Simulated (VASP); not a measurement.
# InNi3N (Pm-3m) in VASP: single point with PBEsol

Aim: the single point of InNi3N with PBEsol.

All numbers are computed with VASP 6.6.1; they aren't measurements. Logs are shortened: lines on timing, memory, paths and dates and some standing lists are left out, and cuts for length are marked.

**1. The crystal as given**

It takes space group Pm-3m (No. 221, cubic). The conventional cell has a = 3.735 Å, b = 3.735 Å, c = 3.735 Å, α = 90.00°, β = 90.00°, γ = 90.00°. Around In (site symmetry m-3m) lie 12 Ni at 2.64 Å. Ni (site symmetry 4/mmm) is surrounded by 2 N at 1.87 Å. N (site symmetry m-3m) has 6 Ni at 1.87 Å as nearest neighbours.

The cell comes from a database or a generator and needn't be the stable form of this composition.

**2. Single point, PBEsol, collinear spin, typed start**

The input, INCAR:

```
SYSTEM = InNi3N
ALGO = Normal
EDIFF = 1E-6
ENCUT = 520
GGA = PS
ISIF = 2
ISMEAR = -1
ISPIN = 2
LASPH = .TRUE.
LCHARG = .FALSE.
LMAXMIX = 4
LORBIT = 11
LREAL = .FALSE.
LWAVE = .FALSE.
MAGMOM = 0 1.5 1.5 1.5 0
NBANDS = 36
NELM = 150
PREC = Accurate
SIGMA = 0.05
```

The input, KPOINTS:

```
k-points
0
G
  6 6 6
  0 0 0
```

The input, POSCAR:

```
InNi3N
1.0
    3.7346049302      0.0000000000      0.0000000000
    0.0000000000      3.7346049302      0.0000000000
    0.0000000000      0.0000000000      3.7346049302
In Ni N
1 3 1
Direct
    0.0000000000      0.0000000000      0.0000000000
    0.5000000000      0.5000000000      0.0000000000
    0.5000000000      0.0000000000      0.5000000000
    0.0000000000      0.5000000000      0.5000000000
    0.5000000000      0.5000000000      0.5000000000
```

Potentials or basis: VASP PAW PBE potentials, release 64 (In_d, Ni, N).

Launch:

```sh
cat potpaw_PBE.64/In_d/POTCAR potpaw_PBE.64/Ni/POTCAR potpaw_PBE.64/N/POTCAR > POTCAR
mpirun -np 1 vasp_std > vasp.out
```

OUTCAR:

```text
SYSTEM = InNi3N
   EDIFF = 1E-6
   ENCUT = 520
   GGA = PS
   ISIF = 2
   ISMEAR = -1
   ISPIN = 2
   LASPH = .TRUE.
   LORBIT = 11
   LREAL = .FALSE.
   NELM = 150
   PREC = Accurate

 ion  position               nearest neighbor table
   1  0.000  0.000  0.000-   2 2.64   3 2.64   4 2.64   3 2.64   4 2.64   2 2.64   4 2.64   4 2.64
                             2 2.64   3 2.64   3 2.64   2 2.64
   2  0.500  0.500  0.000-   5 1.87   5 1.87   4 2.64   1 2.64   3 2.64   4 2.64   3 2.64   1 2.64
                             3 2.64   3 2.64   1 2.64   4 2.64   4 2.64   1 2.64
   3  0.500  0.000  0.500-   5 1.87   5 1.87   4 2.64   1 2.64   1 2.64   2 2.64   2 2.64   4 2.64
                             2 2.64   2 2.64   1 2.64   4 2.64   1 2.64   4 2.64
   4  0.000  0.500  0.500-   5 1.87   5 1.87   3 2.64   1 2.64   1 2.64   2 2.64   1 2.64   3 2.64
                             1 2.64   2 2.64   3 2.64   2 2.64   2 2.64   3 2.64
   5  0.500  0.500  0.500-   2 1.87   3 1.87   4 1.87   2 1.87   3 1.87   4 1.87

  LATTYP: Found a simple cubic cell.
 ALAT       =     3.7346049302

  Lattice vectors:

 A1 = (   3.7346049302,   0.0000000000,   0.0000000000)
 A2 = (   0.0000000000,   3.7346049302,   0.0000000000)
 A3 = (   0.0000000000,   0.0000000000,   3.7346049302)

Analysis of symmetry for initial positions (statically):
=====================================================================
 Subroutine PRICEL returns:
 Original cell was already a primitive cell.

 Routine SETGRP: Setting up the symmetry group for a
 simple cubic supercell.

 Subroutine GETGRP returns: Found 48 space group operations
 (whereof 48 operations were pure point group operations)
 out of a pool of 48 trial point group operations.

The static configuration has the point symmetry O_h .

Analysis of symmetry for dynamics (positions and initial velocities):
=====================================================================
 Subroutine PRICEL returns:
 Original cell was already a primitive cell.

 Routine SETGRP: Setting up the symmetry group for a
 simple cubic supercell.

 Subroutine GETGRP returns: Found 48 space group operations
 (whereof 48 operations were pure point group operations)
 out of a pool of 48 trial point group operations.

The dynamic configuration has the point symmetry O_h .

Analysis of structural, dynamic, and magnetic symmetry:
=====================================================================
 Subroutine PRICEL returns:
 Original cell was already a primitive cell.

 Routine SETGRP: Setting up the symmetry group for a
 simple cubic supercell.

 Subroutine GETGRP returns: Found 48 space group operations
 (whereof 48 operations were pure point group operations)
 out of a pool of 48 trial point group operations.

The overall configuration has the point symmetry O_h .

 Subroutine INISYM returns: Found 48 space group operations
 (whereof 48 operations are pure point group operations),
 and found     1 'primitive' translations

----------------------------------------------------------------------------------------

                                     Primitive cell

  volume of cell :      52.0876

  direct lattice vectors                    reciprocal lattice vectors
     3.734604930  0.000000000  0.000000000     0.267765940  0.000000000  0.000000000
     0.000000000  3.734604930  0.000000000     0.000000000  0.267765940  0.000000000
     0.000000000  0.000000000  3.734604930     0.000000000  0.000000000  0.267765940

  length of vectors
     3.734604930  3.734604930  3.734604930     0.267765940  0.267765940  0.267765940

  position of ions in fractional coordinates (direct lattice)
     0.000000000  0.000000000  0.000000000
     0.500000000  0.500000000  0.000000000
     0.500000000  0.000000000  0.500000000
     0.000000000  0.500000000  0.500000000
     0.500000000  0.500000000  0.500000000

  ion indices of the primitive-cell ions
   primitive index   ion index
                 1           1
                 2           2
                 3           3
                 4           4
                 5           5

----------------------------------------------------------------------------------------

 KPOINTS: k-points

Automatic generation of k-mesh.
 Grid dimensions read from file:
 generate k-points for:    6    6    6

 Generating k-lattice:

  Cartesian coordinates                     Fractional coordinates (reciprocal lattice)
     0.044627657  0.000000000  0.000000000     0.166666667  0.000000000  0.000000000
     0.000000000  0.044627657  0.000000000     0.000000000  0.166666667  0.000000000
     0.000000000  0.000000000  0.044627657     0.000000000  0.000000000  0.166666667

  Length of vectors
     0.044627657  0.044627657  0.044627657

  Shift w.r.t. Gamma in fractional coordinates (k-lattice)
     0.000000000  0.000000000  0.000000000

 Subroutine IBZKPT returns following result:
 ===========================================

 Found     20 irreducible k-points:

 Following reciprocal coordinates:
            Coordinates               Weight
  0.000000  0.000000  0.000000      1.000000
  0.166667  0.000000  0.000000      6.000000
  0.333333  0.000000  0.000000      6.000000
  0.500000  0.000000  0.000000      3.000000
  0.166667  0.166667  0.000000     12.000000
  0.333333  0.166667  0.000000     24.000000
[... 12 lines left out ...]
  0.500000  0.500000  0.333333      6.000000
  0.500000  0.500000  0.500000      1.000000
   k-points           NKPTS =     20   k-points in BZ     NKDIM =     20   number of bands    NBANDS=     36
   number of dos      NEDOS =    301   number of ions     NIONS =      5
   total plane-waves  NPLWV =  21952
   dimension x,y,z NGX =    28 NGY =   28 NGZ =   28
   dimension x,y,z NGXF=    56 NGYF=   56 NGZF=   56
   ions per type =               1   3   1
   NGX,Y,Z   is equivalent  to a cutoff of  12.46, 12.46, 12.46 a.u.
   NGXF,Y,Z  is equivalent  to a cutoff of  24.93, 24.93, 24.93 a.u.
 SYSTEM =  InNi3N
   PREC   = accura    normal or accurate (medium, high low for compatibility)
   ISTART =      0    job   : 0-new  1-cont  2-samecut
   ICHARG =      2    charge: 1-file 2-atom 10-const
   ISPIN  =      2    spin polarized calculation?
   LNONCOLLINEAR =      F non collinear calculations
   LSORBIT =      F    spin-orbit coupling
   LASPH  =      T    aspherical Exc in radial PAW
   ENCUT  =  520.0 eV  38.22 Ry    6.18 a.u.   6.94  6.94  6.94*2*pi/ulx,y,z
   NELM   =    150;   NELMIN=  2; NELMDL= -5     # of ELM steps
   EDIFF  = 0.1E-05   stopping-criterion for ELM
   LREAL  =      F    real-space projection
   EDIFFG = 0.1E-04   stopping-criterion for IOM
   NSW    =      0    number of steps for IOM
   IBRION =     -1    ionic relax: 0-MD 1-quasi-New 2-CG
   NFREE  =      0    steps in history (QN), initial steepest desc. (CG)
   ISIF   =      2    stress and relaxation
   ISYM   =      2    0-nonsym 1-usesym 2-fastsym
   POTIM  = 0.5000    time-step for ionic-motion
   TEBEG  =    0.0;   TEEND  =   0.0 temperature during run
   PSTRESS=    0.0 pullay stress
   NELECT =      48.0000    total number of electrons
   NUPDOWN=      -1.0000    fix difference up-down
   EMIN   =  10.00;   EMAX   =-10.00  energy-range for DOS
   EFERMI =   0.00;   METHOD = LEGACY
   ISMEAR =    -1;   SIGMA  =   0.05  broadening in eV -4-tet -1-fermi 0-gaus
   EFERMI_NEDOS =   21; number of points for ismear=-14 and -15
   IALGO  =     38    algorithm
   IMIX   =      4    mixing-type and parameters
     AMIX     =   0.40;   BMIX     =  1.00
     AMIX_MAG =   1.60;   BMIX_MAG =  1.00
  volume/ion in A,a.u.               =      10.42        70.30
  Fermi-wavevector in a.u.,A,eV,Ry     =   1.593103  3.010529 34.531285  2.537978
  Thomas-Fermi vector in A             =   2.691385
   LORBIT       =     11    0 simple, 1 ext, 2 COOP (PROOUT), +10 PAW based schemes
   GGA     = PS    functional components
   LHFCALC =     F    Hartree Fock is set to
   AEXX    =    0.0000 exact exchange contribution
   IVDW    =     0    specifies the selected vdW correction
   LEPSILON=     F    determine dielectric tensor
   LRPA    =     F    only Hartree local field effects (RPA)
 spin polarized calculation
  energy-cutoff  :      520.00
  volume of cell :       52.09
 maximum number of plane-waves:      1418
 NGX is ok and might be reduce to    28
   NGX = 13   NGY = 13   NGZ = 13

 number of electron      47.9999931 magnetization      -0.0021258

 number of electron      47.9999931 magnetization       0.0000693

 Free energy of the ion-electron system (eV)
  ---------------------------------------------------
  ext. energy  EPLUGINS =         0.00000000
  ---------------------------------------------------
  free energy    TOTEN  =       -30.70097288 eV

  energy without entropy =      -30.68166869  energy(sigma->0) =      -30.69132078

 E-fermi :  11.8497     XC(G=0): -13.5342

 val. band max:       11.8250881705   @ k =   0.5000   0.3333   0.0000
 cond. band min:      11.8756544010   @ k =   0.5000   0.3333   0.1667
 fundamental gap:      0.0505662305
 Fermi energy:        11.8497301431

 spin component 1

 k-point     1 :       0.0000    0.0000    0.0000
  band No.  band energies     occupation
      1      -6.1457      1.00000
      2      -3.2844      1.00000
      3      -3.2844      1.00000
      4      -3.1528      1.00000
      5      -3.1528      1.00000
      6      -3.1528      1.00000
[... 28 lines left out ...]
     35      26.8239      0.00000
     36      26.8239      0.00000

 k-point     2 :       0.1667    0.0000    0.0000
  band No.  band energies     occupation
      1      -6.0162      1.00000
      2      -3.2738      1.00000
      3      -3.2394      1.00000
      4      -3.1570      1.00000
      5      -3.1570      1.00000
      6      -3.1491      1.00000
[... 28 lines left out ...]
     35      26.2780      0.00000
     36      26.2815      0.00000
[... 661 lines left out ...]
     35      27.2221      0.00000
     36      28.4766      0.00000

 k-point    20 :       0.5000    0.5000    0.5000
  band No.  band energies     occupation
      1      -4.4837      1.00000
      2      -3.2982      1.00000
      3      -3.2982      1.00000
      4      -3.2982      1.00000
      5      -2.9912      1.00000
      6      -2.9912      1.00000
[... 28 lines left out ...]
     35      28.1034      0.00000
     36      29.3680      0.00000
 Fermi energy:        11.8497301431

 spin component 2

 k-point     1 :       0.0000    0.0000    0.0000
  band No.  band energies     occupation
      1      -6.1458      1.00000
      2      -3.2844      1.00000
      3      -3.2844      1.00000
      4      -3.1528      1.00000
      5      -3.1528      1.00000
      6      -3.1528      1.00000
[... 28 lines left out ...]
     35      26.8239      0.00000
     36      26.8239      0.00000

 k-point     2 :       0.1667    0.0000    0.0000
  band No.  band energies     occupation
      1      -6.0162      1.00000
      2      -3.2738      1.00000
      3      -3.2394      1.00000
      4      -3.1570      1.00000
      5      -3.1570      1.00000
      6      -3.1491      1.00000
[... 28 lines left out ...]
     35      26.2779      0.00000
     36      26.2950      0.00000
[... 661 lines left out ...]
     35      27.2221      0.00000
     36      28.4768      0.00000

 k-point    20 :       0.5000    0.5000    0.5000
  band No.  band energies     occupation
      1      -4.4838      1.00000
      2      -3.2982      1.00000
      3      -3.2982      1.00000
      4      -3.2982      1.00000
      5      -2.9912      1.00000
      6      -2.9912      1.00000
[... 28 lines left out ...]
     35      28.1034      0.00000
     36      29.3681      0.00000

------------------------ aborting loop because EDIFF is reached ----------------------------------------

  FORCE on cell =-STRESS in cart. coord.  units (eV):
  Direction    XX          YY          ZZ          XY          YZ          ZX
  --------------------------------------------------------------------------------------
  -------------------------------------------------------------------------------------
  Total        5.4879580      5.4879580      5.4879580      0.0000000     -0.0000000      0.0000000
  in kB      168.8057983    168.8057983    168.8057983      0.0000000     -0.0000000      0.0000000
  external PRESSURE =     168.8057983 kB  Pullay stress =       0.0000000 kB

 VOLUME and BASIS-vectors are now :
 -----------------------------------------------------------------------------
  energy-cutoff  :      520.00
  volume of cell :       52.09
      direct lattice vectors                 reciprocal lattice vectors
     3.734604930  0.000000000  0.000000000     0.267765940  0.000000000  0.000000000
     0.000000000  3.734604930  0.000000000     0.000000000  0.267765940  0.000000000
     0.000000000  0.000000000  3.734604930     0.000000000  0.000000000  0.267765940

 POSITION                                       TOTAL-FORCE (eV/Angst)
 -----------------------------------------------------------------------------------
      0.00000      0.00000      0.00000         0.000000      0.000000      0.000000
      1.86730      1.86730      0.00000         0.000000      0.000000      0.000000
      1.86730      0.00000      1.86730         0.000000      0.000000      0.000000
      0.00000      1.86730      1.86730         0.000000      0.000000      0.000000
      1.86730      1.86730      1.86730         0.000000      0.000000      0.000000
 -----------------------------------------------------------------------------------
    total drift:                                0.000000      0.000000      0.000000

  FREE ENERGIE OF THE ION-ELECTRON SYSTEM (eV)
  ---------------------------------------------------
  free  energy   TOTEN  =       -30.7009728775 eV

  energy  without entropy=      -30.6816686874  energy(sigma->0) =      -30.69132078

 total charge

# of ion       s       p       d       tot
------------------------------------------
    1        0.845   0.914   9.930  11.689
    2        0.449   0.625   8.566   9.641
    3        0.449   0.625   8.566   9.641
    4        0.449   0.625   8.566   9.641
    5        1.219   2.520   0.000   3.739
--------------------------------------------------
tot          3.412   5.309  35.629  44.349

 magnetization (x)

# of ion       s       p       d       tot
------------------------------------------
    1        0.000   0.000   0.000   0.000
    2       -0.000  -0.000  -0.000  -0.000
    3       -0.000  -0.000  -0.000  -0.000
    4       -0.000  -0.000  -0.000  -0.000
    5        0.000  -0.000   0.000  -0.000
--------------------------------------------------
tot         -0.000   0.000  -0.000  -0.000
```

Wall time 65 s (1 thread of AMD EPYC 7R43 (Zen 3), shared host); peak memory 0.17 GiB.

Results:

```
Free energy                                           : -30.7010 eV
Pressure                                              : 16.9 GPa
Band gap on the k mesh                                : none (metal or under the smearing width)
Net moment                                            : 0.00 μB per cell
Valence electrons inside the program's atomic spheres : In 11.69; Ni 9.64; N 3.74
```

Levels at points of the mesh, in eV from the Fermi level:
Spin up:
| k point | band 21 | band 22 | band 23 | band 24 | band 25 | band 26 | band 27 | band 28 |
| --- | --- | --- | --- | --- | --- | --- | --- | --- |
| (0.00, 0.00, 0.00) | -1.02 | -1.02 | -1.02 | -0.87 | 1.06 | 2.35 | 2.35 | 2.35 |
| (0.50, 0.00, 0.00) | -1.50 | -1.02 | -0.90 | -0.90 | 1.27 | 1.62 | 4.02 | 4.02 |
| (0.50, 0.50, 0.00) | -1.60 | -1.09 | -0.60 | -0.60 | -0.18 | 3.41 | 3.44 | 3.44 |
| (0.50, 0.50, 0.50) | -1.53 | -1.04 | -1.04 | -1.04 | 0.68 | 0.68 | 0.68 | 1.66 |
Spin down:
```tsv
k point	band 22	band 23	band 24	band 25	band 26	band 27
(0.00, 0.00, 0.00)	-1.02	-1.02	-0.87	1.06	2.35	2.35
(0.50, 0.00, 0.00)	-1.02	-0.90	-0.90	1.27	1.62	4.02
(0.50, 0.50, 0.00)	-1.09	-0.60	-0.60	-0.18	3.41	3.44
(0.50, 0.50, 0.50)	-1.04	-1.04	-1.04	0.68	0.68	0.68
```

Caveat: the starting moments collapsed, and a magnetic state may lie lower; so large a pressure means that the cell lies far from this level's equilibrium, or that cutoff or potentials fall short; the potentials were made for another functional, which shifts forces and pressure.
